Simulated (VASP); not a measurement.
TaCo: single point with PBEsol

The system is TaCo.

```
Ta Co
1.0
     3.06840   -0.04603   -0.04603
    -0.04603    3.06840   -0.04603
    -0.04603   -0.04603    3.06840
Ta Co
1 1
Direct
  0.00000 0.00000 0.00000
  0.50000 0.50000 0.50000
```

```yaml
Program: VASP 6.6.1
Task: single point
Functional: PBEsol
Potentials_or_basis: VASP PAW PBE potentials, release 64 (Ta_pv, Co)
Cutoff: 520 eV
k_mesh: 11 × 11 × 11
Occupations: gaussian, width 0.05 eV
Spin: collinear spin, ferromagnetic start
Starting_moments: "[0.0, 2.5] μB"
```

The pressure is -9.1 GPa, the net moment is 0.81 μB per cell and the site moments are Ta +0.08; Co +0.72 μB. The valence electrons inside the program's atomic spheres are Ta 8.82; Co 8.37.

Stress tensor (GPa, compression positive):
```
-9.11  1.44  1.44
 1.44 -9.11  1.44
 1.44  1.44 -9.11
```

Levels at points of the mesh, in eV from the Fermi level:
Spin up:
| k point | band 6 | band 7 | band 8 | band 9 | band 10 | band 11 | band 12 | band 13 | band 14 | band 15 |
| --- | --- | --- | --- | --- | --- | --- | --- | --- | --- | --- |
| (0.00, 0.00, 0.00) | -4.73 | -2.21 | -1.87 | -1.87 | 0.23 | 0.23 | 3.96 | 3.96 | 4.17 | 8.02 |
Spin down:
```
           k point  band 6  band 7  band 8  band 9  band 10  band 11  band 12  band 13
(0.00, 0.00, 0.00)   -4.35   -1.78   -1.40   -1.40     0.84     0.84     4.09     4.09
```

Run time: 69 s on 1 thread of Intel(R) Xeon(R) 6975P-C (Granite Rapids), on a shared host, peak memory 0.25 GiB.

Caveat: the cell stands under tension; the PAW data sets were made with another functional, which shifts forces and pressure a little; spin-orbit coupling is left out, which moves the levels of the heavy elements.
